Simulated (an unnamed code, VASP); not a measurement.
## Two plane-wave programs on CdAu

```
Cd Au
1.0
     3.07018    0.00000    0.00000
    -1.53509    2.65885    0.00000
     0.00000    0.00000    4.95618
Cd Au
1 1
Cartesian
  0.0000 0.0000 0.0000
  0.0000 1.7726 2.4781
```

Alike in both runs: task single point; functional PBEsol; k mesh 18 × 18 × 12; occupations gaussian, width 0.15 eV; no spin polarisation.

```csv
,VASP,unnamed code
version,VASP 6.6.1,unnamed code
potentials or method,"VASP PAW PBE potentials, release 64 (Cd, Au), cutoff 520 eV","scalar-relativistic, plane waves, PAW"
valence electrons in the cell,23,39
```

```csv
,VASP,unnamed code,unnamed code less VASP
gap on the k mesh at the Fermi level (eV),none,none,-
pressure (GPa),-9.1,-9.3,-0.24
"traceless stress, the component that is largest in VASP (GPa)",-2.42,-2.51,-0.087
```

VASP's potentials were made for PBE, not for PBEsol. A gap of «none» marks a metal or a gap that the smearing closes. VASP's potentials hold 23 valence electrons a cell and the unnamed code's 39, so a difference there can come from the potentials and not from the codes.

Spin-orbit coupling is off throughout.

How long it took:

- unnamed code: 8.1 s of wall time on 1 thread of an Intel Xeon Gold 6455B (Sapphire Rapids), started by `dft run input.yaml --threads 1 --pin off --max-ram 2048MiB --backend cpu --events-out ev --progress --plain --runs-dir out`.

Each time is that of a single run on a host shared with other jobs, which can slow it. A run may also have computed things that aren't shown. The unnamed code was a development build.
